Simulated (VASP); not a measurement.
# NbCr3 in VASP: notebook, part 2 of 3

VASP 6.6.1.

## Step 3: Single point, PBEsol (strain -0.015 along x and y, -0.015 along z)

Contents of INCAR:

```
PREC     = Accurate       # precision mode
ENCUT    = 520            # plane-wave cutoff, eV
EDIFF    = 1E-6           # SCF threshold, eV
ISMEAR   = 0              # smearing method
SIGMA    = 0.15           # smearing width, eV
LREAL    = F              # projectors in reciprocal space
LASPH    = T              # aspherical terms in the spheres
NELM     = 100            # most SCF steps
ALGO     = Normal         # electronic algorithm
ISIF     = 2              # what is computed and relaxed
LWAVE    = F              # write WAVECAR
LCHARG   = F              # write CHGCAR
GGA      = PS             # functional
NBANDS   = 32             # bands
```

Contents of KPOINTS:

```
Automatic mesh
0
Gamma
  14 14 14
```

Contents of POSCAR:

```
NbCr3
1.0
    0.0000000000      2.8961083001      2.8961083001
    2.8961083001      0.0000000000      2.8961083001
    2.8961083001      2.8961083001      0.0000000000
Nb Cr
1 3
Direct
    0.0000000000      0.0000000000      0.0000000000
    0.7500000000      0.7500000000      0.7500000000
    0.2500000000      0.2500000000      0.2500000000
    0.5000000000      0.5000000000      0.5000000000
```

Potentials or basis: VASP PAW PBE potentials, release 64 (Nb_sv, Cr_pv).

Started as:

```
$ cat potpaw_PBE.64/Nb_sv/POTCAR potpaw_PBE.64/Cr_pv/POTCAR > POTCAR
$ mpirun -np 1 vasp_std > vasp.out
```

OUTCAR:

```text
PREC = Accurate
   ENCUT = 520
   EDIFF = 1E-6
   ISMEAR = 0
   LREAL = F
   LASPH = T
   NELM = 100
   ISIF = 2
   GGA = PS

 ion  position               nearest neighbor table
   1  0.000  0.000  0.000-   2 2.51   2 2.51   2 2.51   2 2.51   3 2.51   3 2.51   3 2.51   3 2.51
                             4 2.90   4 2.90   4 2.90   4 2.90   4 2.90   4 2.90
   2  0.750  0.750  0.750-   4 2.51   4 2.51   4 2.51   1 2.51   4 2.51   1 2.51   1 2.51   1 2.51
                             3 2.90   3 2.90   3 2.90   3 2.90   3 2.90   3 2.90
   3  0.250  0.250  0.250-   1 2.51   1 2.51   1 2.51   1 2.51   4 2.51   4 2.51   4 2.51   4 2.51
                             2 2.90   2 2.90   2 2.90   2 2.90   2 2.90   2 2.90
   4  0.500  0.500  0.500-   3 2.51   3 2.51   3 2.51   2 2.51   3 2.51   2 2.51   2 2.51   2 2.51
                             1 2.90   1 2.90   1 2.90   1 2.90   1 2.90   1 2.90

  LATTYP: Found a face centered cubic cell.
 ALAT       =     5.7922166002

  Lattice vectors:

 A1 = (   0.0000000000,   2.8961083001,   2.8961083001)
 A2 = (   2.8961083001,   0.0000000000,   2.8961083001)
 A3 = (   2.8961083001,   2.8961083001,   0.0000000000)

Analysis of symmetry for initial positions (statically):
=====================================================================
 Subroutine PRICEL returns:
 Original cell was already a primitive cell.

 Routine SETGRP: Setting up the symmetry group for a
 face centered cubic supercell.

 Subroutine GETGRP returns: Found 48 space group operations
 (whereof 48 operations were pure point group operations)
 out of a pool of 48 trial point group operations.

The static configuration has the point symmetry O_h .

Analysis of symmetry for dynamics (positions and initial velocities):
=====================================================================
 Subroutine PRICEL returns:
 Original cell was already a primitive cell.

 Routine SETGRP: Setting up the symmetry group for a
 face centered cubic supercell.

 Subroutine GETGRP returns: Found 48 space group operations
 (whereof 48 operations were pure point group operations)
 out of a pool of 48 trial point group operations.

The dynamic configuration has the point symmetry O_h .

 Subroutine INISYM returns: Found 48 space group operations
 (whereof 48 operations are pure point group operations),
 and found     1 'primitive' translations

----------------------------------------------------------------------------------------

                                     Primitive cell

  volume of cell :      48.5819

  direct lattice vectors                    reciprocal lattice vectors
     0.000000000  2.896108300  2.896108300    -0.172645477  0.172645477  0.172645477
     2.896108300  0.000000000  2.896108300     0.172645477 -0.172645477  0.172645477
     2.896108300  2.896108300  0.000000000     0.172645477  0.172645477 -0.172645477

  length of vectors
     4.095715636  4.095715636  4.095715636     0.299030739  0.299030739  0.299030739

  position of ions in fractional coordinates (direct lattice)
     0.000000000  0.000000000  0.000000000
     0.750000000  0.750000000  0.750000000
     0.250000000  0.250000000  0.250000000
     0.500000000  0.500000000  0.500000000

[... 30 lines left out ...]

 Found    104 irreducible k-points:

 Following reciprocal coordinates:
            Coordinates               Weight
  0.000000  0.000000  0.000000      1.000000
  0.071429  0.000000  0.000000      8.000000
  0.142857  0.000000  0.000000      8.000000
  0.214286  0.000000  0.000000      8.000000
  0.285714  0.000000  0.000000      8.000000
  0.357143  0.000000  0.000000      8.000000
[... 16 lines left out ...]
  0.214286  0.142857  0.000000     24.000000
  0.285714  0.142857  0.000000     24.000000
 [... further k-points ...]
   k-points           NKPTS =    104   k-points in BZ     NKDIM =    104   number of bands    NBANDS=     32
   number of dos      NEDOS =    301   number of ions     NIONS =      4
   total plane-waves  NPLWV =  27000
   dimension x,y,z NGX =    30 NGY =   30 NGZ =   30
   dimension x,y,z NGXF=    60 NGYF=   60 NGZF=   60
   ions per type =               1   3
   NGX,Y,Z   is equivalent  to a cutoff of  12.18, 12.18, 12.18 a.u.
   NGXF,Y,Z  is equivalent  to a cutoff of  24.35, 24.35, 24.35 a.u.
 SYSTEM =  unknown system
   PREC   = accura    normal or accurate (medium, high low for compatibility)
   ISTART =      0    job   : 0-new  1-cont  2-samecut
   ICHARG =      2    charge: 1-file 2-atom 10-const
   ISPIN  =      1    spin polarized calculation?
   LNONCOLLINEAR =      F non collinear calculations
   LSORBIT =      F    spin-orbit coupling
   LASPH  =      T    aspherical Exc in radial PAW
   ENCUT  =  520.0 eV  38.22 Ry    6.18 a.u.   7.62  7.62  7.62*2*pi/ulx,y,z
   NELM   =    100;   NELMIN=  2; NELMDL= -5     # of ELM steps
   EDIFF  = 0.1E-05   stopping-criterion for ELM
   LREAL  =      F    real-space projection
   EDIFFG = 0.1E-04   stopping-criterion for IOM
   NSW    =      0    number of steps for IOM
   IBRION =     -1    ionic relax: 0-MD 1-quasi-New 2-CG
   NFREE  =      0    steps in history (QN), initial steepest desc. (CG)
   ISIF   =      2    stress and relaxation
   ISYM   =      2    0-nonsym 1-usesym 2-fastsym
   POTIM  = 0.5000    time-step for ionic-motion
   TEBEG  =    0.0;   TEEND  =   0.0 temperature during run
   PSTRESS=    0.0 pullay stress
   NELECT =      49.0000    total number of electrons
   NUPDOWN=      -1.0000    fix difference up-down
   EMIN   =  10.00;   EMAX   =-10.00  energy-range for DOS
   EFERMI =   0.00;   METHOD = LEGACY
   ISMEAR =     0;   SIGMA  =   0.15  broadening in eV -4-tet -1-fermi 0-gaus
   EFERMI_NEDOS =   21; number of points for ismear=-14 and -15
   IALGO  =     38    algorithm
   IMIX   =      4    mixing-type and parameters
     AMIX     =   0.40;   BMIX     =  1.00
     AMIX_MAG =   1.60;   BMIX_MAG =  1.00
  volume/ion in A,a.u.               =      12.15        81.96
  Fermi-wavevector in a.u.,A,eV,Ry     =   1.641782  3.102517 36.673782  2.695447
  Thomas-Fermi vector in A             =   2.732194
   LORBIT       =      0    0 simple, 1 ext, 2 COOP (PROOUT), +10 PAW based schemes
   GGA     = PS    functional components
   LHFCALC =     F    Hartree Fock is set to
   AEXX    =    0.0000 exact exchange contribution
   IVDW    =     0    specifies the selected vdW correction
   LEPSILON=     F    determine dielectric tensor
   LRPA    =     F    only Hartree local field effects (RPA)
 non-spin polarized calculation
 Gauss-broadening in eV      SIGMA  =   0.15
  energy-cutoff  :      520.00
  volume of cell :       48.58
 maximum number of plane-waves:      1326
   NGX = 15   NGY = 15   NGZ = 15

 number of electron      48.9999996 magnetization

 Free energy of the ion-electron system (eV)
  ---------------------------------------------------
  ext. energy  EPLUGINS =         0.00000000
  ---------------------------------------------------
  free energy    TOTEN  =       -41.30289760 eV

  energy without entropy =      -41.27816017  energy(sigma->0) =      -41.29052889

 E-fermi :  11.9605     XC(G=0): -13.8872

 val. band max:       11.9574475796   @ k =   0.3571   0.2857   0.0000
 cond. band min:      11.9704568377   @ k =   0.5000   0.4286   0.0714
 fundamental gap:      0.0130092581
 Fermi energy:        11.9604782246

 k-point     1 :       0.0000    0.0000    0.0000
  band No.  band energies     occupation
      1     -42.0580      2.00000
      2     -30.9124      2.00000
      3     -30.9124      2.00000
      4     -30.9124      2.00000
      5     -30.7059      2.00000
      6     -30.7059      2.00000
[... 829 lines left out ...]
     31      14.2041      0.00000
     32      15.1858      0.00000

 [... further k-points ...]

------------------------ aborting loop because EDIFF is reached ----------------------------------------

  FORCE on cell =-STRESS in cart. coord.  units (eV):
  Direction    XX          YY          ZZ          XY          YZ          ZX
  --------------------------------------------------------------------------------------
  -------------------------------------------------------------------------------------
  Total        3.5451438      3.5451438      3.5451438     -0.0000000     -0.0000000      0.0000000
  in kB      116.9149510    116.9149510    116.9149510     -0.0000000     -0.0000000      0.0000000
  external PRESSURE =     116.9149510 kB  Pullay stress =       0.0000000 kB

 VOLUME and BASIS-vectors are now :
 -----------------------------------------------------------------------------
  energy-cutoff  :      520.00
  volume of cell :       48.58
      direct lattice vectors                 reciprocal lattice vectors
     0.000000000  2.896108300  2.896108300    -0.172645477  0.172645477  0.172645477
     2.896108300  0.000000000  2.896108300     0.172645477 -0.172645477  0.172645477
     2.896108300  2.896108300  0.000000000     0.172645477  0.172645477 -0.172645477

 POSITION                                       TOTAL-FORCE (eV/Angst)
 -----------------------------------------------------------------------------------
      0.00000      0.00000      0.00000         0.000000      0.000000     -0.000000
      4.34416      4.34416      4.34416         0.000000      0.000000      0.000000
      1.44805      1.44805      1.44805        -0.000000     -0.000000     -0.000000
      2.89611      2.89611      2.89611         0.000000      0.000000     -0.000000
 -----------------------------------------------------------------------------------
    total drift:                                0.000000     -0.000000      0.000000

  FREE ENERGIE OF THE ION-ELECTRON SYSTEM (eV)
  ---------------------------------------------------
  free  energy   TOTEN  =       -41.3028976027 eV

  energy  without entropy=      -41.2781601688  energy(sigma->0) =      -41.29052889
```

Run time: 6.2 min. Hardware: 1 thread of Intel Xeon Platinum 8488C (Sapphire Rapids), shared host; peak memory 0.27 GiB.

What came out:

```
Free energy : -41.3029 eV
Pressure    : 11.7 GPa
```

Levels at points of the mesh, in eV from the Fermi level:
| k point | band 21 | band 22 | band 23 | band 24 | band 25 | band 26 | band 27 | band 28 | band 29 | band 30 |
| --- | --- | --- | --- | --- | --- | --- | --- | --- | --- | --- |
| (0.00, 0.00, 0.00) | -1.59 | -1.59 | -0.57 | -0.57 | -0.57 | 1.32 | 1.32 | 1.70 | 1.70 | 3.52 |
| (0.50, 0.00, 0.00) | -1.97 | -1.88 | -1.77 | -1.61 | -1.61 | 1.24 | 1.24 | 1.71 | 1.71 | 2.39 |
| (0.50, 0.50, 0.00) | -1.73 | -0.23 | -0.23 | 0.14 | 0.14 | 0.79 | 1.12 | 1.63 | 1.69 | 2.02 |

Caveat: the cell differs from its parent crystal (strain -0.015 along x and y, -0.015 along z); the PAW data sets were made with another functional, which shifts forces and pressure a little.

[end of part 2 of 3]
